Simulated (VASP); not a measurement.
**ZrO2 under pressure and tension**

How does ZrO2 change with the volume? The starting structure is a measured crystal structure from the Crystallography Open Database. All runs use LDA. The equilibrium cell comes from relaxations that aren't shown. At each volume, shape and positions are relaxed as far as symmetry leaves them free.

Calculated with VASP 6.6.1; Kohn-Sham DFT with plane waves and PAW; LDA.

### 1. Set-up

It takes space group P2_1/c (No. 14, monoclinic). Conventional cell: a = 5.147 Å, b = 5.209 Å, c = 5.317 Å, α = 90.00°, β = 99.21°, γ = 90.00°. Zr has 7 O at 2.05 to 2.27 Å nearest. Nearest to O lie 3 Zr at 2.05 to 2.16 Å. Nearest to O lie 4 Zr at 2.15 to 2.27 Å. Farther neighbours and most contacts between anions are not listed.

Coordinates:

```xyz
12
Lattice="5.1473 0.0000 0.0000 0.0000 5.2088 0.0000 -0.8505 0.0000 5.2481" Properties=species:S:1:pos:R:3 pbc="T T T"
Zr    1.2377    0.2094    1.1005
Zr    3.4844    2.8138    1.5235
Zr    3.0591    4.9994    4.1476
Zr    0.8124    2.3950    3.7246
O     0.0640    1.7293    1.8059
O     4.6580    4.3337    0.8182
O     4.2327    3.4795    3.4422
O    -0.3612    0.8751    4.4299
O     1.9102    3.9363    2.5086
O     2.8118    1.3319    0.1155
O     2.3865    1.2725    2.7395
O     1.4850    3.8769    5.1326
```

### 2. Relaxation at the equilibrium volume

Contents of INCAR:

```
SYSTEM = ZrO2
PREC = Accurate
ENCUT = 560
EDIFF = 1E-07
NELM = 100
ISMEAR = 0
SIGMA = 0.03
LREAL = .FALSE.
ALGO = Normal
GGA = CA
NBANDS = 60
LASPH = .TRUE.
LORBIT = 11
LWAVE = .FALSE.
LCHARG = .FALSE.
KPAR = 8
NCORE = 2
IBRION = 2
NSW = 50
ISIF = 4
EDIFFG = -0.003
```

Contents of POSCAR:

```
ZrO2
1.0
    5.0887371426      0.0000000000     -0.0104065905
    0.0000000000      5.1879946094      0.0000000000
   -0.8515154464      0.0000000000      5.1716513676
Zr O
4 8
Direct
    0.2777833996      0.0422494018      0.2093544626
    0.7222166004      0.5422494018      0.2906455374
    0.7222166004      0.9577505982      0.7906455374
    0.2777833996      0.4577505982      0.7093544626
    0.0733605562      0.3427103004      0.3360354634
    0.9266394438      0.8427103004      0.1639645366
    0.9266394438      0.6572896996      0.6639645366
    0.0733605562      0.1572896996      0.8360354634
    0.4474985878      0.7582313572      0.4818231349
    0.5525014122      0.2582313572      0.0181768651
    0.5525014122      0.2417686428      0.5181768651
    0.4474985878      0.7417686428      0.9818231349
```

Contents of KPOINTS:

```
Automatic mesh
0
Gamma
4 4 4
0 0 0
```

PAW data sets: Zr_sv and O (LDA family, release 64).

Command:

```bash
$ mpirun -np 16 vasp_std
```

The program printed:

```text
[banner, memory and clock lines left out]
running   16 mpi-ranks, on    1 nodes
 distrk:  each k-point on    2 cores,    8 groups
 distr:  one band on    2 cores,    1 groups

 POSCAR found type information on POSCAR ZrO
 POSCAR found :  2 types and      12 ions
 LDA part: xc-table for (Slater(with rela. corr.)+CA(PZ))
 , standard interpolation
 POSCAR, INCAR and KPOINTS ok, starting setup
 FFT: planning ... GRIDC
 FFT: planning ... GRID_SOFT
 FFT: planning ... GRID
 WAVECAR not read
 entering main loop
       N       E                     dE             d eps       ncg     rms          rms(c)
DAV:   1     0.976680637603E+03    0.97668E+03   -0.56340E+04  3600   0.173E+03
DAV:   2    -0.630432668672E+02   -0.10397E+04   -0.99827E+03  4320   0.477E+02
DAV:   3    -0.142860856397E+03   -0.79818E+02   -0.79355E+02  4800   0.126E+02
DAV:   4    -0.148596862735E+03   -0.57360E+01   -0.57305E+01  5760   0.268E+01
DAV:   5    -0.148845110937E+03   -0.24825E+00   -0.24822E+00  4680   0.437E+00    0.563E+01
DAV:   6    -0.126162284526E+03    0.22683E+02   -0.11969E+02  4644   0.494E+01    0.242E+01
DAV:   7    -0.125990331892E+03    0.17195E+00   -0.86729E+00  4952   0.121E+01    0.144E+01
DAV:   8    -0.125851057445E+03    0.13927E+00   -0.88431E-01  4376   0.456E+00    0.140E+00
DAV:   9    -0.125842606811E+03    0.84506E-02   -0.16558E-01  4472   0.165E+00    0.867E-01
DAV:  10    -0.125841352727E+03    0.12541E-02   -0.25151E-02  4352   0.887E-01    0.485E-01
DAV:  11    -0.125841553638E+03   -0.20091E-03   -0.22864E-03  4536   0.248E-01    0.549E-02
DAV:  12    -0.125841531062E+03    0.22576E-04   -0.49471E-04  4428   0.107E-01    0.729E-02
DAV:  13    -0.125841513831E+03    0.17231E-04   -0.19627E-04  4088   0.734E-02    0.319E-02
DAV:  14    -0.125841507852E+03    0.59796E-05   -0.32931E-05  4148   0.301E-02    0.552E-03
DAV:  15    -0.125841508060E+03   -0.20897E-06   -0.24440E-06  4736   0.754E-03    0.223E-03
DAV:  16    -0.125841508065E+03   -0.43656E-08   -0.11624E-07  2516   0.191E-03
   1 F= -.12584151E+03 E0= -.12584151E+03  d E =-.125842E+03
 curvature:   0.00 expect dE= 0.000E+00 dE for cont linesearch  0.000E+00
 trial: gam= 0.00000 g(F)=  0.134E-05 g(S)=  0.720E-06 ort = 0.000E+00 (trialstep = 0.100E+01)
 search vector abs. value=  0.206E-05
 reached required accuracy - stopping structural energy minimisation
```

Elapsed: 23 s, on 16 MPI ranks of AMD EPYC 7R43, shared host; peak memory 3.4 GiB; 5.9 min of CPU time.

Lines that name or quote the potential files are left out of all logs, and their timing lines are given in words.

Parts of OUTCAR (step 2):

```text
ion  position               nearest neighbor table
   1  0.278  0.042  0.209-   5 2.04   6 2.04   9 2.13   8 2.14  10 2.16  11 2.21  12 2.22   3 3.31
                             4 3.39   4 3.39   2 3.42   2 3.42   3 3.43   3 3.51
   2  0.722  0.542  0.291-   6 2.04   5 2.04  10 2.13   7 2.14   9 2.16  12 2.21  11 2.22   4 3.31
                             3 3.39   3 3.39   1 3.42   1 3.42   4 3.43   4 3.51
   3  0.722  0.958  0.791-   7 2.04   8 2.04  11 2.13   6 2.14  12 2.16   9 2.21  10 2.22   1 3.31
                             2 3.39   2 3.39   4 3.42   4 3.42   1 3.43   1 3.51
   4  0.278  0.458  0.709-   8 2.04   7 2.04  12 2.13   5 2.14  11 2.16  10 2.21   9 2.22   2 3.31
                             1 3.39   1 3.39   3 3.42   3 3.42   2 3.43   2 3.51
   5  0.073  0.343  0.336-   1 2.04   2 2.04   4 2.14
   6  0.927  0.843  0.164-   2 2.04   1 2.04   3 2.14
   7  0.927  0.657  0.664-   3 2.04   4 2.04   2 2.14
   8  0.073  0.157  0.836-   4 2.04   3 2.04   1 2.14
   9  0.447  0.758  0.482-   1 2.13   2 2.16   3 2.21   4 2.22
  10  0.553  0.258  0.018-   2 2.13   1 2.16   4 2.21   3 2.22
  11  0.553  0.242  0.518-   3 2.13   4 2.16   1 2.21   2 2.22
  12  0.447  0.742  0.982-   4 2.13   3 2.16   2 2.21   1 2.22

  LATTYP: Found a simple monoclinic cell.
 ALAT       =     5.0887477835
 B/A-ratio  =     1.0195031922
 C/A-ratio  =     1.0299751679
 COS(beta)  =    -0.1644806540

 Subroutine GETGRP returns: Found  4 space group operations
 (whereof  2 operations were pure point group operations)

The static configuration has the point symmetry S_2 .
 The point group associated with its full space group is C_2h.

 Found     30 irreducible k-points:

   k-points           NKPTS =     30   k-points in BZ     NKDIM =     30   number of bands    NBANDS=     60

   dimension x,y,z NGX =    40 NGY =   40 NGZ =   40
   dimension x,y,z NGXF=    80 NGYF=   80 NGZF=   80

   ENCUT  =  560.0 eV  41.16 Ry    6.42 a.u.   9.82 10.01 10.11*2*pi/ulx,y,z

   NELECT =      96.0000    total number of electrons

 k-points in reciprocal lattice and weights: Automatic mesh
   0.00000000  0.00000000  0.00000000       0.016
   0.25000000  0.00000000  0.00000000       0.031
   0.50000000  0.00000000  0.00000000       0.016
   0.00000000  0.25000000  0.00000000       0.031
   0.25000000  0.25000000  0.00000000       0.062
   0.50000000  0.25000000  0.00000000       0.031
   0.00000000  0.50000000  0.00000000       0.016
   0.25000000  0.50000000  0.00000000       0.031
   0.50000000  0.50000000  0.00000000       0.016
[...]
0.25000000  0.50000000  0.50000000       0.031
   0.50000000  0.50000000  0.50000000       0.016

 average (electrostatic) potential at core
       1 -75.9162       2 -75.9162       3 -75.9162       4 -75.9162       5 -68.2828
       6 -68.2828       7 -68.2828       8 -68.2828       9 -68.7072      10 -68.7072
      11 -68.7072      12 -68.7072

 E-fermi :   6.0871

 k-point     1 :       0.0000    0.0000    0.0000
  band No.  band energies     occupation
    ...
     44       5.0742      2.00000
     45       5.2155      2.00000
     46       5.4662      2.00000
     47       5.7450      2.00000
     48       5.9103      2.00000
     49       9.8516      0.00000
     50      10.3743      0.00000
     51      10.6417      0.00000
     52      10.8964      0.00000
     53      10.9594      0.00000
    ...

 k-point     2 :       0.2500    0.0000    0.0000
  band No.  band energies     occupation
    ...
     44       5.1008      2.00000
     45       5.2034      2.00000
     46       5.3390      2.00000
     47       5.4574      2.00000
     48       5.8686      2.00000
     49       9.8641      0.00000
     50      10.1438      0.00000
     51      10.5762      0.00000
     52      10.7582      0.00000
     53      11.3049      0.00000
    ...

 k-point     3 :       0.5000    0.0000    0.0000
  band No.  band energies     occupation
    ...
     44       4.9777      2.00000
     45       5.2358      2.00000
     46       5.3067      2.00000
     47       5.5652      2.00000
     48       5.8231      2.00000
     49       9.4923      0.00000
     50      10.5172      0.00000
     51      10.6606      0.00000
     52      10.8085      0.00000
     53      11.1146      0.00000
    ...

  Total       -0.0190091     -0.0149245     -0.0009745      0.0000000      0.0000000      0.0003957
  in kB       -0.2231411     -0.1751938     -0.0114394      0.0000000      0.0000000      0.0046449
  external PRESSURE =      -0.1365914 kB  Pullay stress =       0.0000000 kB

  energy-cutoff  :      560.00
  volume of cell :      136.49
      direct lattice vectors                 reciprocal lattice vectors
     5.088737143  0.000000000 -0.010406591     0.196578601  0.000000000  0.032366783
     0.000000000  5.187994609  0.000000000     0.000000000  0.192752706  0.000000000
    -0.851515446  0.000000000  5.171651368     0.000395563  0.000000000  0.193426965

 POSITION                                       TOTAL-FORCE (eV/Angst)
 -----------------------------------------------------------------------------------
      1.23530      0.21919      1.07982        -0.000978      0.001208     -0.000304
      3.42768      2.81319      1.49560         0.000978      0.001208      0.000304
      3.00192      4.96880      4.08143         0.000978     -0.001208      0.000304
      0.80954      2.37481      3.66564        -0.000978     -0.001208     -0.000304
      0.08717      1.77798      1.73709         0.000765      0.000885      0.001115
      4.57581      4.37198      0.83832        -0.000765      0.000885     -0.001115
      4.15005      3.41002      3.42415        -0.000765     -0.000885     -0.001115
     -0.33858      0.81602      4.32292         0.000765     -0.000885      0.001115
      1.86692      3.93370      2.48716         0.000535      0.001141      0.000507
      2.79606      1.33970      0.08825        -0.000535      0.001141     -0.000507
      2.37030      1.25429      2.67408        -0.000535     -0.001141     -0.000507
      1.44117      3.84829      5.07299         0.000535     -0.001141      0.000507
 -----------------------------------------------------------------------------------
    total drift:                               -0.000000      0.000000      0.000000

  FREE ENERGIE OF THE ION-ELECTRON SYSTEM (eV)
  ---------------------------------------------------
  free  energy   TOTEN  =      -125.8415080649 eV

  energy  without entropy=     -125.8415080649  energy(sigma->0) =     -125.84150806

 reached required accuracy - stopping structural energy minimisation

 total charge
# of ion       s       p       d       tot
------------------------------------------
    1        2.191   6.072   1.458   9.722
    2        2.191   6.072   1.458   9.722
    3        2.191   6.072   1.458   9.722
    4        2.191   6.072   1.458   9.722
    5        1.555   3.523   0.000   5.078
    6        1.555   3.523   0.000   5.078
    7        1.555   3.523   0.000   5.078
    8        1.555   3.523   0.000   5.078
    9        1.548   3.525   0.000   5.073
   10        1.548   3.525   0.000   5.073
   11        1.548   3.525   0.000   5.073
   12        1.548   3.525   0.000   5.073
--------------------------------------------------
tot         21.176  52.482   5.833  79.491

[... 3 further parts left out ...]
```

The run keeps the 4 symmetry operations of its start, so it cannot find a distortion of lower symmetry.

The equilibrium volume: 11.374 Å³ an atom and a pressure of -0.01 GPa, and 3.582 eV of gap on the mesh. Further runs on this cell, not shown, give the modes Bg (9) 751.1, Bu (7) 721.2, Ag (1) 117.9 cm⁻¹.

### 3. Relaxation at 0.96 of the equilibrium volume

INCAR is that of step 2.

Edit POSCAR of step 2 so:

```diff
@@ -2,5 +2,5 @@
 1.0
-    5.0887371426      0.0000000000     -0.0104065905
-    0.0000000000      5.1879946094      0.0000000000
-   -0.8515154464      0.0000000000      5.1716513676
+    5.0199619937      0.0000000000     -0.0102659437
+    0.0000000000      5.1178779789      0.0000000000
+   -0.8400070702      0.0000000000      5.1017556188
 Zr O
```

KPOINTS is that of step 2.

Command:

```bash
$ mpirun -np 16 vasp_std
```

The program printed:

```text
[... set-up lines as in an earlier step ...]
 entering main loop
       N       E                     dE             d eps       ncg     rms          rms(c)
DAV:   1     0.986487491636E+03    0.98649E+03   -0.56485E+04  3600   0.174E+03
DAV:   2    -0.632481479157E+02   -0.10497E+04   -0.10114E+04  4288   0.482E+02
DAV:   3    -0.142342214455E+03   -0.79094E+02   -0.78650E+02  4860   0.127E+02
DAV:   4    -0.148061694573E+03   -0.57195E+01   -0.57142E+01  5672   0.267E+01
[...]
DAV:  14    -0.125643218381E+03    0.55822E-05   -0.27309E-05  4112   0.287E-02    0.535E-03
DAV:  15    -0.125643218591E+03   -0.20985E-06   -0.25191E-06  4816   0.756E-03    0.239E-03
DAV:  16    -0.125643218588E+03    0.30086E-08   -0.13340E-07  2376   0.205E-03
   1 F= -.12564322E+03 E0= -.12564322E+03  d E =-.125643E+03
[... from here on, the cycles between the ionic steps are left out ...]
   2 F= -.12565086E+03 E0= -.12565086E+03  d E =-.764276E-02
   3 F= -.12565298E+03 E0= -.12565298E+03  d E =-.976046E-02
   5 F= -.12566304E+03 E0= -.12566304E+03  d E =-.100604E-01
   7 F= -.12568102E+03 E0= -.12568102E+03  d E =-.179833E-01
   9 F= -.12569881E+03 E0= -.12569881E+03  d E =-.177848E-01
  11 F= -.12571624E+03 E0= -.12571624E+03  d E =-.642286E-02
  13 F= -.12572304E+03 E0= -.12572304E+03  d E =-.639646E-02
  15 F= -.12572542E+03 E0= -.12572542E+03  d E =-.196891E-02
  17 F= -.12572618E+03 E0= -.12572618E+03  d E =-.582118E-03
  19 F= -.12572656E+03 E0= -.12572656E+03  d E =-.312107E-03
  21 F= -.12572677E+03 E0= -.12572677E+03  d E =-.207625E-03
  23 F= -.12572697E+03 E0= -.12572697E+03  d E =-.128790E-03
  25 F= -.12572709E+03 E0= -.12572709E+03  d E =-.828487E-04
  27 F= -.12572726E+03 E0= -.12572726E+03  d E =-.251754E-03
  29 F= -.12572732E+03 E0= -.12572732E+03  d E =-.645171E-04
  31 F= -.12572735E+03 E0= -.12572735E+03  d E =-.304647E-04
  32 F= -.12572736E+03 E0= -.12572736E+03  d E =-.101810E-04
 trial-energy change:   -0.000010  1 .order   -0.000010   -0.000015   -0.000005
 step:   1.4314(harm=  1.4314)  dis= 0.00053  next Energy=  -125.727363 (dE=-0.115E-04)
 reached required accuracy - stopping structural energy minimisation
```

Wall time 5.5 min (16 MPI ranks); peak memory 4 GiB.

From OUTCAR (step 3):

```text
  Total        4.8903062      4.8947239      4.9191159      0.0000000      0.0000000      0.0019629
  in kB       59.7974799     59.8514987     60.1497583      0.0000000      0.0000000      0.0240015
  external PRESSURE =      59.9329123 kB  Pullay stress =       0.0000000 kB

 POSITION                                       TOTAL-FORCE (eV/Angst)
 -----------------------------------------------------------------------------------
      1.22264      0.20692      1.08056        -0.000110     -0.000490      0.001470
      3.38900      2.80265      1.48843         0.000110     -0.000490     -0.001470
      3.00101      4.98453      4.00875         0.000110      0.000490     -0.001470
      0.83465      2.38880      3.60088        -0.000110      0.000490      0.001470
      0.19367      1.90906      1.58931         0.001479      0.001060      0.001368
      4.41798      4.50478      0.97967        -0.001479      0.001060     -0.001368
      4.02998      3.28240      3.50000        -0.001479     -0.001060     -0.001368
     -0.19433      0.68667      4.10964         0.001479     -0.001060      0.001368
      1.84514      3.94896      2.47610        -0.000577     -0.000179      0.000830
      2.76650      1.35323      0.09288         0.000577     -0.000179     -0.000830
      2.37851      1.24250      2.61321         0.000577      0.000179     -0.000830
      1.45715      3.83822      4.99643        -0.000577      0.000179      0.000830
 -----------------------------------------------------------------------------------
    total drift:                               -0.000000     -0.000000      0.000000

  FREE ENERGIE OF THE ION-ELECTRON SYSTEM (eV)
  ---------------------------------------------------
  free  energy   TOTEN  =      -125.7273617431 eV

  energy  without entropy=     -125.7273617431  energy(sigma->0) =     -125.72736174

[... 2 parts as in an earlier step ...]

[... 2 further parts left out ...]
[key lines of the parts left out:]
E-fermi :   6.5070
```

Logs of long relaxations may skip ionic steps without a mark.

0.96 of the equilibrium volume: 10.919 Å³ an atom and a pressure of 5.99 GPa, and 3.986 eV of gap on the mesh. Further runs on this cell, not shown, give the modes Bg (9) 753.2, Bu (7) 741.9, Ag (1) 177.6 cm⁻¹.

(Part 1 of 3 ends here.)

[Lines on the potential files, build, host, timing and source positions are cut from VASP's logs without a mark.]

[Logs are printed without paths, hosts, clocks, repeated set-up lines and the standing remarks that a program may print on its own settings, such as how far it seeks lower states.]

[Hosts, paths, dates, database ids (printed as entryN), source tags and the programs' standing remarks are cut or masked in the printed files.]
